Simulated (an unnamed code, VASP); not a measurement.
# Cross-check of HfS2 between VASP and the unnamed code, part 2 of 2

One calculation is typed for both programs; each brings its own data sets. How far apart do they land? The cell is taken from a series of runs on this material, whose earlier steps may have relaxed, scaled, displaced or heated it; both programs get it as it stands.

VASP 6.6.1 and the unnamed code.

So far: The structure; VASP: zone-centre phonons, PBE.

**2. VASP: zone-centre phonons, PBE (continued)**

Level of this step: PBE; plane waves and PAW (Hf_pv, S) (VASP).

Numbers of over 12 decimals in the logs are rounded to 6 here.

OUTCAR, selected parts (step 2):

```text
ion  position               nearest neighbor table
   1  0.000  0.000  0.000-   2 2.56   3 2.56   3 2.56   2 2.56   2 2.56   3 2.56
   2  0.667  0.333  0.792-   1 2.56   1 2.56   1 2.56
   3  0.333  0.667  0.208-   1 2.56   1 2.56   1 2.56

  LATTYP: Found a hexagonal cell.
 ALAT       =     3.6524700763
 C/A-ratio  =     1.9063255205

 Subroutine GETGRP returns: Found 12 space group operations
 (whereof 12 operations were pure point group operations)

The static configuration has the point symmetry D_3d.

 Found     43 irreducible k-points:

   k-points           NKPTS =     43   k-points in BZ     NKDIM =     43   number of bands    NBANDS=     17

   dimension x,y,z NGX =    28 NGY =   28 NGZ =   54
   dimension x,y,z NGXF=    56 NGYF=   56 NGZF=  108

   ENCUT  =  500.0 eV  36.75 Ry    6.06 a.u.   6.66  6.66 12.69*2*pi/ulx,y,z

   NELECT =      22.0000    total number of electrons

 k-points in reciprocal lattice and weights: Automatic mesh
   0.00000000  0.00000000  0.00000000       0.003
   0.11111111  0.00000000  0.00000000       0.019
   0.22222222 -0.00000000  0.00000000       0.019
   0.33333333  0.00000000  0.00000000       0.019
   0.44444444 -0.00000000  0.00000000       0.019
   0.11111111  0.11111111  0.00000000       0.019
   0.22222222  0.11111111  0.00000000       0.037
   0.33333333  0.11111111  0.00000000       0.037
   0.44444444  0.11111111  0.00000000       0.019
[...]
0.33333333  0.22222222  0.50000000       0.037
   0.33333333  0.33333333  0.50000000       0.006

 average (electrostatic) potential at core
       1 -40.9383       2 -88.7579       3 -88.7579

  Total       -0.2797350     -0.2797350     -0.2242994      0.0000000     -0.0000000     -0.0000000
  in kB       -5.5714683     -5.5714683     -4.4673614      0.0000000     -0.0000000     -0.0000000
  external PRESSURE =      -5.2034327 kB  Pullay stress =       0.0000000 kB

  energy-cutoff  :      500.00
  volume of cell :       80.44
      direct lattice vectors                 reciprocal lattice vectors
     3.652470076  0.000000000  0.000000000     0.273787322  0.158071184  0.000000000
    -1.826235038  3.163131873  0.000000000     0.000000000  0.316142368  0.000000000
     0.000000000  0.000000000  6.962796919     0.000000000  0.000000000  0.143620446

 POSITION                                       TOTAL-FORCE (eV/Angst)
 -----------------------------------------------------------------------------------
      0.00000      0.00000      0.00000        -0.000000      0.000000      0.000000
      1.82624      1.05438      5.51653        -0.000000      0.000000      0.065830
     -0.00000      2.10875      1.44627         0.000000      0.000000     -0.065830
 -----------------------------------------------------------------------------------
    total drift:                                0.000000     -0.000000     -0.000000

 MACROSCOPIC STATIC DIELECTRIC TENSOR (including local field effects in DFT)
 ------------------------------------------------------
           8.773240    -0.000000    -0.000000
          -0.000000     8.773240     0.000000
           0.000000     0.000000     3.122326
 ------------------------------------------------------

 PIEZOELECTRIC TENSOR (including local field effects)  for field in x, y, z        (C/m^2)
          XX          YY          ZZ          XY          YZ          ZX
  --------------------------------------------------------------------------------
  x     0.00000     0.00000     0.00000     0.00000     0.00000     0.00000
  y     0.00000     0.00000     0.00000     0.00000     0.00000     0.00000
  z     0.00000     0.00000     0.00000     0.00000     0.00000     0.00000

 BORN EFFECTIVE CHARGES (including local field effects) (in |e|, cummulative output)
 ---------------------------------------------------------------------------------
 ion    1
    1     6.80449    -0.00000    -0.00000
    2    -0.00000     6.80449     0.00000
    3     0.00000     0.00000     1.28127
 ion    2
    1    -3.40224     0.00000     0.00000
    2     0.00000    -3.40224     0.00000
    3     0.00000     0.00000    -0.64063
 ion    3
    1    -3.40224     0.00000     0.00000
    2     0.00000    -3.40224     0.00000
    3     0.00000     0.00000    -0.64063

 Eigenvectors and eigenvalues of the dynamical matrix
 ----------------------------------------------------

   1 f  =    9.420296 THz    59.189467 2PiTHz  314.227262 cm-1    38.959198 meV
             X         Y         Z           dx          dy          dz
      0.000000  0.000000  0.000000     0.000000   -0.000000   -0.000000
      1.826235  1.054377  5.516530     0.000000   -0.000000   -0.707107
     -0.000000  2.108755  1.446267    -0.000000    0.000000    0.707107

   2 f  =    9.066033 THz    56.963562 2PiTHz  302.410293 cm-1    37.494081 meV
             X         Y         Z           dx          dy          dz
      0.000000  0.000000  0.000000     0.000000   -0.000000    0.514176
      1.826235  1.054377  5.516530     0.000000   -0.000000   -0.606475
     -0.000000  2.108755  1.446267    -0.000000    0.000000   -0.606475

   3 f  =    7.469240 THz    46.930617 2PiTHz  249.147017 cm-1    30.890279 meV
             X         Y         Z           dx          dy          dz
      0.000000  0.000000  0.000000     0.000000   -0.000000   -0.000000
      1.826235  1.054377  5.516530     0.634027   -0.313065    0.000000
     -0.000000  2.108755  1.446267    -0.634027    0.313065    0.000000

   4 f  =    7.469240 THz    46.930617 2PiTHz  249.147017 cm-1    30.890279 meV
             X         Y         Z           dx          dy          dz
      0.000000  0.000000  0.000000     0.000000   -0.000000   -0.000000
      1.826235  1.054377  5.516530     0.313065    0.634027   -0.000000
     -0.000000  2.108755  1.446267    -0.313065   -0.634027   -0.000000

   5 f  =    4.156466 THz    26.115845 2PiTHz  138.644775 cm-1    17.189754 meV
             X         Y         Z           dx          dy          dz
      0.000000  0.000000  0.000000    -0.459578    0.226930   -0.000000
      1.826235  1.054377  5.516530     0.544410   -0.268819   -0.000000
     -0.000000  2.108755  1.446267     0.544410   -0.268819   -0.000000

   6 f  =    4.156466 THz    26.115845 2PiTHz  138.644775 cm-1    17.189754 meV
             X         Y         Z           dx          dy          dz
      0.000000  0.000000  0.000000     0.226930    0.459578   -0.000000
      1.826235  1.054377  5.516530    -0.268819   -0.544410   -0.000000
     -0.000000  2.108755  1.446267    -0.268819   -0.544410   -0.000000

   7 f/i=    0.000492 THz     0.003090 2PiTHz    0.016402 cm-1     0.002034 meV
             X         Y         Z           dx          dy          dz
      0.000000  0.000000  0.000000    -0.000000    0.000000    0.857685
      1.826235  1.054377  5.516530    -0.000000    0.000000    0.363577
     -0.000000  2.108755  1.446267    -0.000000    0.000000    0.363577

   8 f/i=    0.007642 THz     0.048019 2PiTHz    0.254924 cm-1     0.031607 meV
             X         Y         Z           dx          dy          dz
      0.000000  0.000000  0.000000     0.240720   -0.824224    0.000000
      1.826235  1.054377  5.516530     0.101605   -0.347895    0.000000
     -0.000000  2.108755  1.446267     0.101605   -0.347895    0.000000

   9 f/i=    0.007642 THz     0.048019 2PiTHz    0.254924 cm-1     0.031607 meV
             X         Y         Z           dx          dy          dz
      0.000000  0.000000  0.000000    -0.824224   -0.240720   -0.000000
      1.826235  1.054377  5.516530    -0.347895   -0.101605   -0.000000
     -0.000000  2.108755  1.446267    -0.347895   -0.101605   -0.000000

 MACROSCOPIC STATIC DIELECTRIC TENSOR IONIC CONTRIBUTION
 ------------------------------------------------------
          31.334376    -0.000000     0.000000
          -0.000000    31.334376     0.000000
           0.000000     0.000000     0.232715
 ------------------------------------------------------

 ELASTIC MODULI CONTR FROM IONIC RELAXATION (kBar)
 Direction    XX          YY          ZZ          XY          YZ          ZX
 --------------------------------------------------------------------------------
 XX        -370.5314   -259.1896   -552.2632      0.0000    189.0409     -0.0000
 YY        -259.1896   -370.5314   -552.2632      0.0000   -189.0409      0.0000
 ZZ        -552.2632   -552.2632   -968.6658      0.0000      0.0000     -0.0000
 XY           0.0000      0.0000      0.0000    -55.6709      0.0000    173.5994
 YZ         189.0409   -189.0409      0.0000      0.0000   -641.9239      0.0000
 ZX          -0.0000      0.0000     -0.0000    173.5994      0.0000   -541.3379
 --------------------------------------------------------------------------------

 PIEZOELECTRIC TENSOR IONIC CONTR  for field in x, y, z        (C/m^2)
          XX          YY          ZZ          XY          YZ          ZX
  --------------------------------------------------------------------------------
  x    -0.00000    -0.00000    -0.00000     0.00000    -0.00000    -0.00000
  y     0.00000    -0.00000    -0.00000     0.00000    -0.00000    -0.00000
  z     0.00000     0.00000     0.00000     0.00000     0.00000    -0.00000
```

**3. The unnamed code: zone-centre phonons, PBE**

The unnamed code runs on its default PAW (the set named soft_2) files.

The same cell, functional and mesh now go to the unnamed code, which takes its cutoff from its data sets.

input.yaml reads:

```yaml
crystal:
  lattice:
    - [3.6524700763, 0.0, 0.0]
    - [-1.8262350382, 3.1631318726, 0.0]
    - [0.0, 0.0, 6.9627969193]
  atoms:
    - { symbol: Hf, position: [0.0, 0.0, 0.0] }
    - { symbol: S, position: [0.6666666667, 0.3333333333, 0.7922865266] }
    - { symbol: S, position: [0.3333333333, 0.6666666667, 0.2077134734] }
kpoints:
  mp_grid: { grid: [9, 9, 4] }
hamiltonian:
  xc: pbe
scf:
  occupations: { method: fixed }
output:
  eigenvalues: true
phonons:
  method: dfpt
  dielectric: true
  rigid_motions: translations
```

On the command line:

```console
$ dft run input.yaml --threads 8 --pin off --max-ram 14336MiB --backend cpu --events-out ev --progress --plain --runs-dir out
```

The program printed:

```text
Engine: dft, x86_64-unknown-linux-gnu
Pseudopotentials: kind: paw
Pseudopotential: Hf, paw, valence charge 26, recommended cutoff 420 eV (normal), Hf.paw
Pseudopotential: S, paw, valence charge 6, recommended cutoff 420 eV (normal), S.paw
Functional definition: PBE
  parameter kappa = 0.804
  parameter beta = 0.066725
  exchange = pbe_x(kappa = kappa, mu = beta*pi^2/3)
  correlation = pbe_c(beta = beta)
Crystal: 3 atoms, lattice volume = 80.443 Å³
Basis set: ecut = 420 eV, 1535 PW (Γ), exchange–correlation on 50×50×96 points (8 copies of the dense FFT grid, shifted against one another)
Bands: 23, of which v1, the nominal top of the filled ones, is band 19 counted from 1 (18 counted from 0)
Symmetry: 12 space group operations
k-points: 95 of 324 (irreducible under 2 space group operations, time reversal used)
Non-local potential: Hf, projectors of the file, l = 0: 3, l = 1: 2, l = 2: 2, l = 3: 3
Non-local potential: S, projectors of the file, l = 0: 2, l = 1: 2, l = 2: 2
PAW form: soft (Blöchl's): semilocal exchange-correlation on the pseudo side does not see the compensation charge
PAW one-centre angular grid: Hf, 590 points (default); XC on 64 Gauss nodes
PAW one-centre angular grid: S, 110 points (default); XC on 64 Gauss nodes
Initial density: superposition of atomic densities (neutral atoms: chi_scale 0, normalization atom), corrected by the library's trained network
Initial wavefunctions: pseudopotential atomic-orbital guess
Functional: x = pbe(κ = 0.804, μ = 0.219515), c = pbe(β = 0.066725)
SCF iter   1: F=—  HF=-17530.213552 eV  |F-HF|=—  |Δ(HF+E_count)|=         —  Δρ=1.48e-3  dr2=3.02e-3  ethr=1.77e-3  ⟨swp⟩=5.0  Hψ=8437  notcnv=0  defer=170
preconditioner: auto → Resta (q_TF=auto, 2.408 Å⁻¹)  ε∞=4.8  [insulator: Δε(μ)=1.275 eV  Ē_g=11.679 eV  n_scr=22 (ndim 8)  ℏωp=22.7 eV  f_vac=0.228  ε∞_Penn≈4.8]
SCF iter   2: F=—  HF=-17530.212221 eV  |F-HF|=—  |Δ(HF+E_count)|=   1.33e-3  Δρ=8.77e-4  dr2=7.68e-4  ethr=7.93e-6  ⟨swp⟩=2.0  Hψ=4610  notcnv=0  defer=187
SCF iter   3: F=—  HF=-17530.212292 eV  |F-HF|=—  |Δ(HF+E_count)|=   7.06e-5  Δρ=2.37e-4  dr2=2.07e-4  ethr=2.02e-6  ⟨swp⟩=2.0  Hψ=2920  notcnv=0  defer=187
SCF iter   4: F=—  HF=-17530.212287 eV  |F-HF|=—  |Δ(HF+E_count)|=   5.02e-6  Δρ=9.19e-5  dr2=1.86e-5  ethr=5.45e-7  ⟨swp⟩=2.7  Hψ=3486  notcnv=0  defer=108
SCF iter   5: F=—  HF=-17530.212296 eV  |F-HF|=—  |Δ(HF+E_count)|=   9.37e-6  Δρ=7.50e-5  dr2=7.42e-6  ethr=4.91e-8  ⟨swp⟩=2.0  Hψ=3967  notcnv=0  defer=12
SCF iter   6: F=—  HF=-17530.212300 eV  |F-HF|=—  |Δ(HF+E_count)|=   4.56e-6  Δρ=2.13e-5  dr2=5.95e-7  ethr=1.95e-8  ⟨swp⟩=2.0  Hψ=3857  notcnv=0  defer=6
SCF iter   7: F=—  HF=-17530.212298 eV  |F-HF|=—  |Δ(HF+E_count)|=   2.11e-6  Δρ=7.09e-6  dr2=6.62e-8  ethr=1.57e-9  ⟨swp⟩=2.0  Hψ=3563  notcnv=0
SCF iter   8: F=—  HF=-17530.212298 eV  |F-HF|=—  |Δ(HF+E_count)|=   6.46e-8  Δρ=1.21e-6  dr2=1.33e-9  ethr=1.74e-10  ⟨swp⟩=2.0  Hψ=3990  notcnv=0
SCF iter   9: F=—  HF=-17530.212298 eV  |F-HF|=—  |Δ(HF+E_count)|=   2.47e-9  Δρ=4.91e-7  dr2=2.29e-10  ethr=3.50e-12  ⟨swp⟩=2.0  Hψ=3980  notcnv=0
SCF iter  10: F=-17530.212298 eV  HF=-17530.212298 eV  |F-HF|=0.00e0  |Δ(HF+E_count)|=  4.77e-10  Δρ=8.84e-8  dr2=8.16e-12  ethr=1.00e-12  ⟨swp⟩=8.2  Hψ=13202  notcnv=0
SCF 1 converged in 10 iterations: F = -17530.212298 eV  dr2 = 8.16e-12
  greatest PAW one-centre occupation: 0.999 electrons in one spin orbital (limit 2), on the Hf atom at site 0 (counted from 0), in its partial waves of l = 0
NSCF: frozen V_eff on 4 k-points
DFPT response loops at Γ: preconditioner auto → none (the input reference at scf.mixing.eps_inf says where Resta's filter doesn't serve); β = 0.50; Broyden in place of MSR1
── the response to a field inside a basis, on 12×12×6 k-points: an SCF that follows is theirs, and a resumed run solves both again ──
Bands: 20, of which v1, the nominal top of the filled ones, is band 19 counted from 1 (18 counted from 0)
k-points: 234 of 864 (irreducible under 4 space group operations)
Initial density: handed on by an earlier stage of this run
Initial wavefunctions: pseudopotential atomic-orbital guess (no wavefunctions were taken with the density)
Eigensolver: Dense (234 Hₖ)
SCF iter   1: F=—  HF=-17530.208779 eV  |F-HF|=—  |Δ(HF+E_count)|=         —  Δρ=1.25e-4  dr2=3.97e-6  ethr=1.00e-1
preconditioner: auto → Resta (q_TF=auto, 2.408 Å⁻¹)  ε∞=6.1  [insulator: Δε(μ)=1.327 eV  Ē_g=10.049 eV  n_scr=22 (ndim 8)  ℏωp=22.7 eV  f_vac=0.227  ε∞_Penn≈6.1]
SCF iter   2: F=—  HF=-17530.208779 eV  |F-HF|=—  |Δ(HF+E_count)|=   1.60e-8  Δρ=7.12e-5  dr2=1.51e-6  ethr=1.04e-8
SCF iter   3: F=—  HF=-17530.208780 eV  |F-HF|=—  |Δ(HF+E_count)|=   5.46e-7  Δρ=3.60e-5  dr2=2.30e-7  ethr=3.97e-9
SCF iter   4: F=-17530.208780 eV  HF=-17530.208780 eV  |F-HF|=1.51e-8  |Δ(HF+E_count)|=   2.62e-7  Δρ=8.29e-6  dr2=1.61e-8  ethr=6.06e-10
SCF 1 converged in 4 iterations: F = -17530.208780 eV  dr2 = 1.61e-8
DFPT response loops at Γ: mixed as the last ones told, above
WARN: field response: ε∞ stands inside a basis, on 12×12×6 points; the force constants stand on the 9×9×4 k-mesh, whose period is 13.49 times the interband length at k = (0.0000, 0.0000, -0.5000), direct gap 2.079 eV, under 14: take them and everything formed from them as unconverged, and compare with a denser kpoints.mp_grid
SCF converged after 10 iterations
Free energy (F): -17530.212298 eV
Harris-Foulkes:  -17530.212298 eV  (|F-HF|=0.00e0)
Internal energy: -17530.212298 eV  (E = F + TS)
E sigma→0 (E₀):  -17530.212298 eV
Fermi energy:    6.359656 eV
--- Per-component energies (eV) ---
  E_band       = -306.622244
  E_kinetic    = 632.994335
  E_local      = -9752.426858  (includes V_loc(G=0)·N_el)
  E_nonlocal   = -1187.012974
  E_hartree    = 4512.121811
  E_xc         = -493.562285
  E_vxc        = -440.039065  (∫ρ·V_xc dr)
  E_paw        = -8127.188974  (= ΣΔE_a)
  E_vpaw       = 1415.618876  (= ΣTr[D̂ρ^β])
  E_aug_tail   = 0.000002  (compensation charges beyond the density's cutoff)
  E_ewald      = -3115.137355
  E_smearing   = -0.000000  (= −TS)
  E_closure    = 0.000000  (closes the sum)
  Σ components = -17530.212298   (vs F -17530.212298, Δ=0.00e0)
--- Band table (eV; the first three rows and the last of 95) ---
  k-point 0: bands = [... 15 lower, 3.7543, 5.8490, 6.3597, 6.3597, 8.4297, 8.4297, 9.0753, 11.5496]
  k-point 1: bands = [... 15 lower, 3.7560, 5.5346, 6.3529, 6.3529, 8.4274, 8.4274, 9.1925, 12.0417]
  k-point 2: bands = [... 15 lower, 3.7578, 5.2290, 6.3462, 6.3462, 8.4251, 8.4251, 9.2753, 12.0872]
  k-point 94: bands = [... 15 lower, 3.8881, 4.2455, 4.3726, 5.4055, 8.9419, 9.2021, 10.4946, 11.6302]
--- Phonons (Γ-DFPT): 4 representative perturbations + reference, on 95 of 324 k-points (Σ response iterations 14) ---
  k mesh reduced under 2 symmetry operations, with k and −k counted as one. Each operation leaves every solved perturbation unchanged. A smaller set is not considered because the run solves the response to a homogeneous field
  ASR residual: 4.100e-5 → 0.000e0 eV/Å²; symmetrization residual: 3.459e-5 eV/Å²
  ASR residual per site (eV/Å²): 4.10e-5 2.65e-5 2.65e-5
  Γ frequencies (cm⁻¹): 0.00 0.00 0.00 141.06 141.06 249.83 249.83 301.96 314.06
  ε∞ (high-frequency dielectric tensor):
        8.541604    -0.000000     0.000000
       -0.000000     8.541604    -0.000000
        0.000000    -0.000000     3.125976
  ε⁰ (static dielectric tensor: ions relaxed, cell fixed):
       37.852853    -0.000000     0.000000
       -0.000000    37.852853     0.000000
        0.000000     0.000000     3.357566
  ε⁰ − ε∞ (ionic part):
       29.311250     0.000000     0.000000
        0.000000    29.311250     0.000000
        0.000000     0.000000     0.231590
  softest optical mode at Γ: 141.06 cm⁻¹; the repairs (sum rule, projections) moved no ω² at Γ by more than (1.69 cm⁻¹)²
  Born effective charges Z* (e; rows j = field, columns β = displacement):
    site 0:
         6.70636   -0.00000    0.00000
         0.00000    6.70636   -0.00000
         0.00000   -0.00000    1.27611
    site 1:
        -3.35318    0.00000   -0.00000
        -0.00000   -3.35318    0.00000
        -0.00000    0.00000   -0.63805
    site 2:
        -3.35318    0.00000   -0.00000
        -0.00000   -3.35318    0.00000
        -0.00000    0.00000   -0.63805
  Z* charge neutrality: 2.158e-3 e pre-enforcement
  solved inside a basis spanned on kpoints, on 12×12×6 k-points, its susceptibility summed on 16×16×8: ε∞ is read to err by 3.2e-2, Z* by 4.3e-2 e (field_mesh: kpoints solves on kpoints); Z* is corrected for what the basis lacks
  optical modes at Γ without the LO–TO term, one row a degenerate level:
      ω (cm⁻¹)  modes    IR ((D/Å)²/amu)
        141.06      2            43.9916
        249.83      2             0.0000
        301.96      1             0.7964
        314.06      1             0.0000
  optical modes at Γ + LO–TO along q̂ = [1.0000, 0.0000, 0.0000]:
      ω (cm⁻¹)  modes    IR ((D/Å)²/amu)
        141.06      1            21.9958
        249.83      2             0.0000
[...]
optical modes at Γ + LO–TO along q̂ = [0.0000, 1.0000, 0.0000]:
      ω (cm⁻¹)  modes    IR ((D/Å)²/amu)
[...]
249.83      2             0.0000
        296.94      1            21.9958
        301.96      1             0.7964
        314.06      1             0.0000
  optical modes at Γ + LO–TO along q̂ = [0.0000, 0.0000, 1.0000]:
      ω (cm⁻¹)  modes    IR ((D/Å)²/amu)
        141.06      2            43.9916
        249.83      2             0.0000
        312.94      1             0.7964
        314.06      1             0.0000
```

Wall time 17 s (8 threads of AMD EPYC 9R45 (Zen 5), shared host); peak memory 1.5 GiB.

The column dr2 measures how far the density is from self-consistency, as an energy; F and HF (Harris–Foulkes) agree once it is small.

**4. Comparison**

Known differences besides the potentials themselves: fixed occupations in the unnamed code, narrow Gaussian smearing in VASP; VASP's response is taken on the typed mesh, the unnamed code refines its own for the field response alone; the data sets hold 38 valence electrons in the unnamed code (on its default PAW (the set named soft_2) files) and 22 in VASP; the cutoff is 420 eV in the unnamed code and 500 eV in VASP. Total energies have different zeros and are not compared.

The two programs side by side:

```
                                     quantity  unnamed  VASP  difference
                                        ε∞ xx    8.54   8.77     -2.64 %
                                        ε∞ yy    8.54   8.77     -2.64 %
                                        ε∞ zz    3.13   3.12     +0.12 %
Born charge of Hf1 (mean of the diagonal) (e)    4.90   4.96       -0.07
 Born charge of S2 (mean of the diagonal) (e)   -2.45  -2.48       +0.03
                   optical mode 1 to 2 (cm⁻¹)   141.1  138.6     +1.74 %
                   optical mode 3 to 4 (cm⁻¹)   249.8  249.1     +0.27 %
                        optical mode 5 (cm⁻¹)   302.0  302.4     -0.15 %
                        optical mode 6 (cm⁻¹)   314.1  314.2     -0.05 %
```

Modes are paired by rising frequency, not by their patterns, so a pair may set unlike modes beside each other; they are those without the splitting of longitudinal modes.

**5. Summary of results**

```
r.m.s. difference of the optical zone-centre modes, each program's sorted by frequency (zone-centre phonons, PBE) : 1.5 cm⁻¹
difference in ε∞ xx (zone-centre phonons, PBE)                                                                    : -2.6 %
```

**Reading.** The r.m.s. difference of the optical zone-centre modes, each program's sorted by frequency is 1.5 cm⁻¹ (zone-centre phonons, PBE). The data sets hold unlike numbers of valence electrons (38 in the unnamed code and 22 in VASP), so part of the differences may come from the potentials. Among the rows given in per cent, the largest difference of the zone-centre phonons, PBE pair is in ε∞ xx, -2.6 %. Such differences can come from data sets, numerical settings and the points named under the comparisons, not from the functional's error against experiment.

[Lines on the potential files, build, host, timing and source positions are cut from VASP's logs without a mark.]

[Logs are printed without paths, hosts, clocks, repeated set-up lines and the standing remarks that a program may print on its own settings, such as how far it seeks lower states.]

[Hosts, paths, dates, database ids (printed as entryN), source tags and the programs' standing remarks are cut or masked in the printed files.]

[VASP runs that did not converge can be left out without a line of their own.]
